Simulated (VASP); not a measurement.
# Ta2InS4 in VASP: further runs, part 3 of 3

VASP 6.6.1. The steps go on from the part before.

## Step 5: Work function, PBE

File INCAR:

```
  PREC = Accurate
  ENCUT = 520
  EDIFF = 1E-7
  ISMEAR = -1
  SIGMA = 0.05
  LREAL = False
  LASPH = True
  NELM = 80
  ALGO = Fast
  ISIF = 2
  LWAVE = False
  LCHARG = False
  LDIPOL = True
  IDIPOL = 3
  DIPOL = 0.5 0.5 0.500
  GGA = PE
  EFIELD = 0
  LVHAR = True
  LVACPOTAV = True
```

File KPOINTS:

```
Automatic mesh
0
Gamma
  9 9 1
```

File POSCAR:

```
Ta2InS4
1.0
    3.3157507391      0.0000000000      0.0000000000
   -1.6578753696      2.8715243727      0.0000000000
    0.0000000000      0.0000000000     26.9367971823
S Ta In
4 2 1
Direct
    0.6666666700      0.3333333400      0.2784295382
    0.6666666700      0.3333333400      0.3937510069
    0.6666666700      0.3333333400      0.6062489931
    0.6666666700      0.3333333400      0.7215704618
    0.0000000000      0.0000000000      0.3360902725
    0.0000000000      0.0000000000      0.6639097275
    0.6666666700      0.3333333400      0.5000000000
```

Potentials or basis: VASP PAW PBE potentials, release 64 (S, Ta_pv, In_d).

Command:

```bash
$ cat potpaw_PBE.64/S/POTCAR potpaw_PBE.64/Ta_pv/POTCAR potpaw_PBE.64/In_d/POTCAR > POTCAR
$ mpirun -np 1 vasp_std > vasp.out
```

OUTCAR:

```text
PREC = Accurate
   ENCUT = 520
   EDIFF = 1E-7
   ISMEAR = -1
   LREAL = False
   LASPH = True
   NELM = 80
   ISIF = 2
   GGA = PE

 ion  position               nearest neighbor table
   1  0.667  0.333  0.278-   5 2.47   5 2.47   5 2.47
   2  0.667  0.333  0.394-   5 2.47   5 2.47   5 2.47   7 2.86
   3  0.667  0.333  0.606-   6 2.47   6 2.47   6 2.47   7 2.86
   4  0.667  0.333  0.722-   6 2.47   6 2.47   6 2.47
   5  0.000  0.000  0.336-   1 2.47   2 2.47   1 2.47   1 2.47   2 2.47   2 2.47
   6  0.000  0.000  0.664-   4 2.47   3 2.47   4 2.47   4 2.47   3 2.47   3 2.47
   7  0.667  0.333  0.500-   2 2.86   3 2.86

  LATTYP: Found a hexagonal cell.
 ALAT       =     3.3157507391
 C/A-ratio  =     8.1238908778

  Lattice vectors:

 A1 = (   3.3157507391,   0.0000000000,   0.0000000000)
 A2 = (  -1.6578753696,   2.8715243727,   0.0000000000)
 A3 = (   0.0000000000,   0.0000000000,  26.9367971823)

Analysis of symmetry for initial positions (statically):
=====================================================================
 Subroutine PRICEL returns:
 Original cell was already a primitive cell.

 Routine SETGRP: Setting up the symmetry group for a
 hexagonal supercell.

 Subroutine GETGRP returns: Found 12 space group operations
 (whereof 12 operations were pure point group operations)
 out of a pool of 24 trial point group operations.

The static configuration has the point symmetry D_3h.

Analysis of symmetry for dynamics (positions and initial velocities):
=====================================================================
 Subroutine PRICEL returns:
 Original cell was already a primitive cell.

 Routine SETGRP: Setting up the symmetry group for a
 hexagonal supercell.

 Subroutine GETGRP returns: Found 12 space group operations
 (whereof 12 operations were pure point group operations)
 out of a pool of 24 trial point group operations.

The dynamic configuration has the point symmetry D_3h.

 Subroutine INISYM returns: Found 12 space group operations
 (whereof 12 operations are pure point group operations),
 and found     1 'primitive' translations

----------------------------------------------------------------------------------------

                                     Primitive cell

  volume of cell :     256.4722

  direct lattice vectors                    reciprocal lattice vectors
     3.315750739  0.000000000  0.000000000     0.301590825  0.174123544  0.000000000
    -1.657875370  2.871524373  0.000000000     0.000000000  0.348247088  0.000000000
     0.000000000  0.000000000 26.936797182     0.000000000  0.000000000  0.037123938

  length of vectors
     3.315750739  3.315750739 26.936797182     0.348247088  0.348247088  0.037123938

  position of ions in fractional coordinates (direct lattice)
     0.666666670  0.333333340  0.278429538
     0.666666670  0.333333340  0.393751007
     0.666666670  0.333333340  0.606248993
     0.666666670  0.333333340  0.721570462
     0.000000000  0.000000000  0.336090273
     0.000000000  0.000000000  0.663909727
     0.666666670  0.333333340  0.500000000

[... 46 lines left out ...]
  0.444444  0.111111  0.000000      6.000000
  0.222222  0.222222  0.000000      6.000000
  0.333333  0.222222  0.000000     12.000000
  0.333333  0.333333  0.000000      2.000000
   k-points           NKPTS =     12   k-points in BZ     NKDIM =     12   number of bands    NBANDS=     35
   number of dos      NEDOS =    301   number of ions     NIONS =      7
   total plane-waves  NPLWV = 156800
   dimension x,y,z NGX =    28 NGY =   28 NGZ =  200
   dimension x,y,z NGXF=    56 NGYF=   56 NGZF=  400
   ions per type =               4   2   1
   NGX,Y,Z   is equivalent  to a cutoff of  14.04, 14.04, 12.34 a.u.
   NGXF,Y,Z  is equivalent  to a cutoff of  28.08, 28.08, 24.69 a.u.
 SYSTEM =  unknown system
   PREC   = accura    normal or accurate (medium, high low for compatibility)
   ISTART =      0    job   : 0-new  1-cont  2-samecut
   ICHARG =      2    charge: 1-file 2-atom 10-const
   ISPIN  =      1    spin polarized calculation?
   LNONCOLLINEAR =      F non collinear calculations
   LSORBIT =      F    spin-orbit coupling
   LASPH  =      T    aspherical Exc in radial PAW
   ENCUT  =  520.0 eV  38.22 Ry    6.18 a.u.   6.17  6.17 50.08*2*pi/ulx,y,z
   NELM   =     80;   NELMIN=  2; NELMDL= -5     # of ELM steps
   EDIFF  = 0.1E-06   stopping-criterion for ELM
   LREAL  =      F    real-space projection
   EDIFFG = 0.1E-05   stopping-criterion for IOM
   NSW    =      0    number of steps for IOM
   IBRION =     -1    ionic relax: 0-MD 1-quasi-New 2-CG
   NFREE  =      0    steps in history (QN), initial steepest desc. (CG)
   ISIF   =      2    stress and relaxation
   ISYM   =      2    0-nonsym 1-usesym 2-fastsym
   POTIM  = 0.5000    time-step for ionic-motion
   TEBEG  =    0.0;   TEEND  =   0.0 temperature during run
   PSTRESS=    0.0 pullay stress
   NELECT =      59.0000    total number of electrons
   NUPDOWN=      -1.0000    fix difference up-down
   EMIN   =  10.00;   EMAX   =-10.00  energy-range for DOS
   EFERMI =   0.00;   METHOD = LEGACY
   ISMEAR =    -1;   SIGMA  =   0.05  broadening in eV -4-tet -1-fermi 0-gaus
   EFERMI_NEDOS =   21; number of points for ismear=-14 and -15
   IALGO  =     68    algorithm
   IMIX   =      4    mixing-type and parameters
     AMIX     =   0.40;   BMIX     =  1.00
     AMIX_MAG =   1.60;   BMIX_MAG =  1.00
  volume/ion in A,a.u.               =      36.64       247.25
  Fermi-wavevector in a.u.,A,eV,Ry     =   1.003103  1.895589 13.690386  1.006215
  Thomas-Fermi vector in A             =   2.135633
   LORBIT       =      0    0 simple, 1 ext, 2 COOP (PROOUT), +10 PAW based schemes
   GGA     = PE    functional components
   LHFCALC =     F    Hartree Fock is set to
   AEXX    =    0.0000 exact exchange contribution
   IVDW    =     0    specifies the selected vdW correction
   LEPSILON=     F    determine dielectric tensor
   LRPA    =     F    only Hartree local field effects (RPA)
 non-spin polarized calculation
 RMM-DIIS sequential band-by-band and
  energy-cutoff  :      520.00
  volume of cell :      256.47
 maximum number of plane-waves:      6936
 NGX is ok and might be reduce to    28
   NGX = 13   NGY = 13   NGZ =101

 dipolmoment           0.000000      0.000000     -0.000000 electrons x Angstroem

 number of electron      59.0000000 magnetization

 dipolmoment           0.000000      0.000000      0.000000 electrons x Angstroem

 Free energy of the ion-electron system (eV)
  ---------------------------------------------------
  ext. energy  EPLUGINS =         0.00000000
  ---------------------------------------------------
  free energy    TOTEN  =       -49.31782171 eV

  energy without entropy =      -49.28281219  energy(sigma->0) =      -49.30031695

 E-fermi :   0.4549     XC(G=0):  -6.1238

 val. band max:        0.4449185713   @ k =   0.3333   0.3333   0.0000
 cond. band min:       0.4738558136   @ k =   0.4444   0.1111   0.0000
 fundamental gap:      0.0289372423
 Fermi energy:         0.4548659199

 k-point     1 :       0.0000    0.0000    0.0000
  band No.  band energies     occupation
      1     -34.0983      2.00000
      2     -34.0983      2.00000
      3     -33.9388      2.00000
      4     -33.9388      2.00000
      5     -33.9388      2.00000
      6     -33.9388      2.00000
[... 445 lines left out ...]
     34       2.7740      0.00000
     35       4.1963      0.00000

------------------------ aborting loop because EDIFF is reached ----------------------------------------

  FORCE on cell =-STRESS in cart. coord.  units (eV):
  Direction    XX          YY          ZZ          XY          YZ          ZX
  --------------------------------------------------------------------------------------
  -------------------------------------------------------------------------------------
  Total        2.1932552      2.1932552      1.6901627     -0.0000000      0.0000000     -0.0000000
  in kB       13.7012257     13.7012257     10.5584158     -0.0000000      0.0000000     -0.0000000
  external PRESSURE =      12.6536224 kB  Pullay stress =       0.0000000 kB

 VOLUME and BASIS-vectors are now :
 -----------------------------------------------------------------------------
  energy-cutoff  :      520.00
  volume of cell :      256.47
      direct lattice vectors                 reciprocal lattice vectors
     3.315750739  0.000000000  0.000000000     0.301590825  0.174123544  0.000000000
    -1.657875370  2.871524373  0.000000000     0.000000000  0.348247088  0.000000000
     0.000000000  0.000000000 26.936797182     0.000000000  0.000000000  0.037123938

 POSITION                                       TOTAL-FORCE (eV/Angst)
 -----------------------------------------------------------------------------------
      1.65788      0.95717      7.50000        -0.000000     -0.000000     -0.040333
      1.65788      0.95717     10.60639         0.000000      0.000000      0.243475
      1.65788      0.95717     16.33041         0.000000      0.000000     -0.243475
      1.65788      0.95717     19.43680        -0.000000     -0.000000      0.040333
      0.00000      0.00000      9.05320        -0.000000      0.000000     -0.301484
      0.00000      0.00000     17.88360         0.000000      0.000000      0.301484
      1.65788      0.95717     13.46840         0.000000      0.000000      0.000000
 -----------------------------------------------------------------------------------
    total drift:                                0.000000     -0.000047      0.000000

  FREE ENERGIE OF THE ION-ELECTRON SYSTEM (eV)
  ---------------------------------------------------
  free  energy   TOTEN  =       -49.3178217131 eV

  energy  without entropy=      -49.2828121858  energy(sigma->0) =      -49.30031695

 vacuum level on the upper side and lower side of the slab         6.202         6.202
```

Wall time 2.8 min (1 thread of Intel Xeon 6975P-C (Granite Rapids), shared host); peak memory 0.46 GiB.

What came out:

```
Free energy                     : -49.3178 eV
Largest force                   : 0.301 eV/Å
Band gap on the k mesh          : none (metal or under the smearing width)
Work function of the upper face : 5.75 eV
Work function of the lower face : 5.75 eV
```

Forces on the atoms (eV/Å):
```
S    0.000  0.000 -0.040
S    0.000  0.000  0.243
S    0.000  0.000 -0.243
S    0.000  0.000  0.040
Ta   0.000  0.000 -0.301
Ta   0.000  0.000  0.301
In   0.000  0.000  0.000
```
